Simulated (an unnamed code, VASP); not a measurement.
## Sb2S3 (Stibnite): VASP beside the unnamed code

Aim: how closely do two programs agree when they are given the same cell, functional and k mesh? The cell is taken from a series of runs on this material, whose earlier steps may have relaxed, scaled, displaced or heated it; both programs get it as it stands.

Method: plane waves, with VASP 6.6.1 beside it; PBEsol, in the unnamed code.

### Step 1. The structure

The structure is orthorhombic, space group Pnma (No. 62). The conventional cell has a = 11.308 Å, b = 3.830 Å, c = 10.912 Å, α = 90.00°, β = 90.00°, γ = 90.00°. Nearest to Sb lie 6 S at 2.55 to 3.05 Å. Nearest to Sb lie 5 S at 2.49 to 2.84 Å. S has 3 Sb at 2.55 to 2.66 Å nearest. Nearest to S lie 5 Sb at 2.49 to 3.01 Å. S has 3 Sb at 2.56 to 3.05 Å nearest. Farther neighbours and most contacts between anions are not listed.

### Step 2. The unnamed code: relaxation of cell and atoms, PBEsol

The unnamed code runs on its PAW soft_1 files.

The relaxed volume is the usual yardstick between codes: in a stiff, nearly cubic crystal its relative difference is about their pressure difference at one cell divided by the bulk modulus.

input.yaml

```yaml
crystal:
  lattice:
    - [11.3083310924, 0.0, 0.0]
    - [0.0, 3.8301028456, 0.0]
    - [0.0, 0.0, 10.9122676026]
  atoms:
    - { symbol: Sb, position: [0.4750037147, 0.25, 0.3260345012] }
    - { symbol: Sb, position: [0.0249962853, 0.75, 0.8260345012] }
    - { symbol: Sb, position: [0.9750037147, 0.25, 0.1739654988] }
    - { symbol: Sb, position: [0.5249962853, 0.75, 0.6739654988] }
    - { symbol: Sb, position: [0.3475931465, 0.75, 0.0325098208] }
    - { symbol: Sb, position: [0.1524068535, 0.25, 0.5325098208] }
    - { symbol: Sb, position: [0.8475931465, 0.75, 0.4674901792] }
    - { symbol: Sb, position: [0.6524068535, 0.25, 0.9674901792] }
    - { symbol: S, position: [0.2904419121, 0.25, 0.1914947568] }
    - { symbol: S, position: [0.2095580879, 0.75, 0.6914947568] }
    - { symbol: S, position: [0.7904419121, 0.25, 0.3085052432] }
    - { symbol: S, position: [0.7095580879, 0.75, 0.8085052432] }
    - { symbol: S, position: [0.5481601503, 0.75, 0.1269054368] }
    - { symbol: S, position: [0.9518398497, 0.25, 0.6269054368] }
    - { symbol: S, position: [0.0481601503, 0.75, 0.3730945632] }
    - { symbol: S, position: [0.4518398497, 0.25, 0.8730945632] }
    - { symbol: S, position: [0.3742809939, 0.75, 0.4423140425] }
    - { symbol: S, position: [0.1257190061, 0.25, 0.9423140425] }
    - { symbol: S, position: [0.8742809939, 0.75, 0.0576859575] }
    - { symbol: S, position: [0.6257190061, 0.25, 0.5576859575] }
kpoints:
  mp_grid: { grid: [2, 8, 2] }
hamiltonian:
  xc: pbesol
  pseudopotentials: { kind: paw, paw: { folder: soft_1 }, xc_functional: pbe }
scf:
  occupations: { method: fixed }
output:
  forces: true
  stress: true
  eigenvalues: true
relax:
  adjacent_minimum: "off"
  f_tol: 0.001
  max_steps: 60
  cell: { stress_tol: 0.01 }
```

Started as:

```bash
dft run input.yaml --threads 16 --pin off --max-ram 61440MiB --backend cuda --events-out ev --progress --plain --runs-dir out --max-vram 78GiB
```

Numbers of over 12 decimals in the logs are rounded to 6 here.

Log:

```text
Engine: dft, aarch64-unknown-linux-gnu
Pseudopotentials: kind: paw
Pseudopotential: Sb, paw, valence charge 15, recommended cutoff 420 eV (normal), soft_1/Sb.paw
Pseudopotential: S, paw, valence charge 6, recommended cutoff 420 eV (normal), soft_1/S.paw
Functional definition: PBEsol
  exchange = pbesol_x
  correlation = pbesol_c
concurrent solve slots: 10 of 16 are kept, ahead of what memory takes: no pass of the eigensolver takes more rounds on 10
[...]
Crystal: 20 atoms, lattice volume = 472.633 Å³
Basis set: ecut = 420 eV, 9265 PW (Γ), exchange–correlation on 160×54×150 points (8 copies of the dense FFT grid, shifted against one another)
Bands: 116, of which v1, the nominal top of the filled ones, is band 96 counted from 1 (95 counted from 0)
Symmetry: 8 space group operations
Space group: Pnma (ITA 62), of the structure as read, at distance tolerance 7.8e-5 Å
k-points: 20 of 32
Non-local potential: Sb, projectors of the file, l = 0: 2, l = 1: 2, l = 2: 2, l = 3: 1
Non-local potential: S, projectors of the file, l = 0: 2, l = 1: 2, l = 2: 1
PAW form: soft (Blöchl's): semilocal exchange-correlation on the pseudo side does not see the compensation charge
PAW frozen core: Sb, regenerated for the run's functional, and the local potential with it (the file was generated under x = pbe(κ = 0.804, μ = 0.219515), c = pbe(β = 0.066725))
PAW frozen core: S, regenerated for the run's functional, and the local potential with it (the file was generated under x = pbe(κ = 0.804, μ = 0.219515), c = pbe(β = 0.066725))
PAW one-centre angular grid: Sb, 590 points (default); XC on 64 Gauss nodes
PAW one-centre angular grid: S, 110 points (default); XC on 64 Gauss nodes
Initial density: superposition of atomic densities (chi_scale 0.1, normalization cell, long waves kept (reshape's long-wave potential 0.02 eV rms))
Initial wavefunctions: pseudopotential atomic-orbital guess
[...]
Functional: x = pbesol(κ = 0.804, μ = 0.123457), c = pbesol(β = 0.046)
SCF iter   1: F=—  HF=-61890.661236 eV  |F-HF|=—  |Δ(HF+E_count)|=         —  Δρ=2.56e-2  dr2=3.30e0  ethr=3.10e-3  ⟨swp⟩=5.0  Hψ=8247  notcnv=0  defer=315
preconditioner: auto → Resta (q_TF=auto, 2.348 Å⁻¹)  ε∞=5.3  [insulator: Δε(μ)=1.384 eV  Ē_g=8.709 eV  n_scr=106 (ndim 8)  ℏωp=18.1 eV  f_vac=0.003  ε∞_Penn≈5.3]
SCF iter   2: F=—  HF=-61890.014207 eV  |F-HF|=—  |Δ(HF+E_count)|=   6.47e-1  Δρ=1.38e-2  dr2=7.80e-1  ethr=1.72e-3  ⟨swp⟩=1.9  Hψ=2727  notcnv=0  defer=349
[...]
SCF iter  10: F=-61889.914466 eV  HF=-61889.914466 eV  |F-HF|=3.41e-9  |Δ(HF+E_count)|=   3.72e-8  Δρ=1.31e-6  dr2=1.32e-8  ethr=5.21e-11  ⟨swp⟩=13.8  Hψ=13306  notcnv=0
SCF 1 converged in 10 iterations: F = -61889.914466 eV  dr2 = 1.32e-8
  greatest PAW one-centre occupation: 0.997 electrons in one spin orbital (limit 2), on the Sb atom at site 7 (counted from 0), in its partial waves of l = 2
relax step   1: F+E_penalty+E_count = -61889.91446635 eV  Δ(F+E_penalty+E_count) = +0.000e0 eV  max|allowed force component| = 1.012e-2 eV/Å  Δτ_max = 0.0000 Å  P = +0.012 GPa  Ω = 472.633 Å³  (10 SCF iters, dr2 threshold 1.00e-7 eV, accepted)
concurrent solve slots: 10 of 16 are kept, ahead of what memory takes: no pass of the eigensolver takes more rounds on 10
[...]
Crystal: 20 atoms, lattice volume = 472.775 Å³
Basis set: ecut = 420 eV, 9273 PW (Γ), exchange–correlation on 160×54×150 points (8 copies of the dense FFT grid, shifted against one another)
[...]
iter 1 solved again at ethr=3.02e-7 eV; its pass at ethr=3.10e-3 eV (dr2=5.80e-4 eV) is discarded
SCF iter   1: F=—  HF=-61889.913786 eV  |F-HF|=—  |Δ(HF+E_count)|=         —  Δρ=3.25e-4  dr2=5.80e-4  ethr=3.02e-7  ⟨swp⟩=3.0  Hψ=9219  notcnv=0  defer=356
preconditioner: auto → Resta (q_TF=auto, 2.348 Å⁻¹)  ε∞=5.4  [insulator: Δε(μ)=1.209 eV  Ē_g=8.587 eV  n_scr=106 (ndim 8)  ℏωp=18.1 eV  f_vac=0.017  ε∞_Penn≈5.4]
SCF iter   2: F=—  HF=-61889.913777 eV  |F-HF|=—  |Δ(HF+E_count)|=   8.30e-6  Δρ=1.84e-4  dr2=1.32e-4  ethr=3.02e-7  ⟨swp⟩=2.0  Hψ=2450  notcnv=0  defer=325
[...]
SCF iter   7: F=-61889.913795 eV  HF=-61889.913795 eV  |F-HF|=6.48e-10  |Δ(HF+E_count)|=   8.60e-9  Δρ=3.71e-7  dr2=1.04e-9  ethr=3.33e-12  ⟨swp⟩=11.5  Hψ=12989  notcnv=0
SCF 2 converged in 7 iterations: F = -61889.913795 eV  dr2 = 1.04e-9
[...]
SCF 3 converged in 9 iterations: F = -61889.914571 eV  dr2 = 5.74e-12
[...]
SCF 4 converged in 6 iterations: F = -61889.914599 eV  dr2 = 9.22e-11
[...]
SCF 5 converged in 6 iterations: F = -61889.914600 eV  dr2 = 3.31e-11
[...]
SCF 6 converged in 7 iterations: F = -61889.914594 eV  dr2 = 1.64e-11
[...]
SCF 7 converged in 7 iterations: F = -61889.914596 eV  dr2 = 3.67e-12
[...]
SCF 8 converged in 5 iterations: F = -61889.914617 eV  dr2 = 3.62e-12
[...]
SCF converged after 5 iterations
[...]
k-point 2: bands = ["-21.2923", "-21.2923", "-21.2915", "-21.2915", "-21.2871", "-21.2871", "-21.2840", "-21.2840", "-21.2783", "-21.2782", "-21.2776", "-21.2776", "-21.2745", "-21.2744", "-21.2732", "-21.2731", "-21.2476", "-21.2462", "-21.2459", "-21.2452", "-21.2413", "-21.2403", "-21.2398", "-21.2395", "-21.2350", "-21.2347", "-21.2340", "-21.2334", "-21.2318", "-21.2314", "-21.2314", "-21.2308", "-21.2302", "- [...]
  k-point 19: bands = ["-21.2934", "-21.2934", "-21.2934", "-21.2934", "-21.2816", "-21.2816", "-21.2816", "-21.2816", "-21.2791", "-21.2791", "-21.2791", "-21.2791", "-21.2645", "-21.2645", "-21.2645", "-21.2645", "-21.2442", "-21.2442", "-21.2442", "-21.2442", "-21.2410", "-21.2410", "-21.2410", "-21.2410", "-21.2371", "-21.2371", "-21.2371", "-21.2371", "-21.2361", "-21.2361", "-21.2361", "-21.2361", "-21.2261", " [...]
--- Relaxed structure (7 steps of the walk, 5 accepted, 1 SCFs on fresh bases) ---
  F+E_penalty+E_count = -61889.91461744 eV   max|allowed force component| = 1.841e-4 eV/Å   (the final SCF, on the basis selected at the relaxed cell)
  cell:  # Å, volume = 472.7117 Å³
    - [11.300929, 0.0, 0.0]
    - [0.0, 3.830717, 0.0]
    - [0.0, 0.0, 10.919484]
  atoms:
    - { symbol: Sb, position: [0.475013, 0.25, 0.326061] }
    - { symbol: Sb, position: [0.024987, 0.750000, 0.826061] }
    - { symbol: Sb, position: [0.975013, 0.25, 0.173939] }
    - { symbol: Sb, position: [0.524987, 0.750000, 0.673939] }
    - { symbol: Sb, position: [0.347507, 0.750000, 0.032410] }
    - { symbol: Sb, position: [0.152493, 0.25, 0.532410] }
    - { symbol: Sb, position: [0.847507, 0.750000, 0.467590] }
    - { symbol: Sb, position: [0.652493, 0.25, 0.967590] }
    - { symbol: S, position: [0.290473, 0.25, 0.191361] }
    - { symbol: S, position: [0.209527, 0.750000, 0.691361] }
    - { symbol: S, position: [0.790473, 0.25, 0.308639] }
    - { symbol: S, position: [0.709527, 0.750000, 0.808639] }
    - { symbol: S, position: [0.548241, 0.750000, 0.126641] }
    - { symbol: S, position: [0.951759, 0.25, 0.626641] }
    - { symbol: S, position: [0.048241, 0.750000, 0.373359] }
    - { symbol: S, position: [0.451759, 0.25, 0.873359] }
    - { symbol: S, position: [0.374341, 0.750000, 0.442332] }
    - { symbol: S, position: [0.125659, 0.25, 0.942332] }
    - { symbol: S, position: [0.874341, 0.750000, 0.057668] }
    - { symbol: S, position: [0.625659, 0.25, 0.557668] }
```

Run time: 7.8 s. Hardware: 1 × NVIDIA GB200 (shared by up to 2 runs) with 16 threads of Arm Neoverse V2, shared host; peak memory 1.2 GiB.

Reading the cycles: dr2 is the Hartree energy of the density residual (eV), the measure of convergence; HF is the Harris–Foulkes estimate of the energy, which meets the free energy F at convergence.

(Part 1 of 2 ends here.)

[Lines on the potential files, build, host, timing and source positions are cut from VASP's logs without a mark.]

[Logs are printed without paths, hosts, clocks, repeated set-up lines and the standing remarks that a program may print on its own settings, such as how far it seeks lower states.]

[Hosts, paths, dates, database ids (printed as entryN), source tags and the programs' standing remarks are cut or masked in the printed files.]

[VASP runs that did not converge can be left out without a line of their own.]
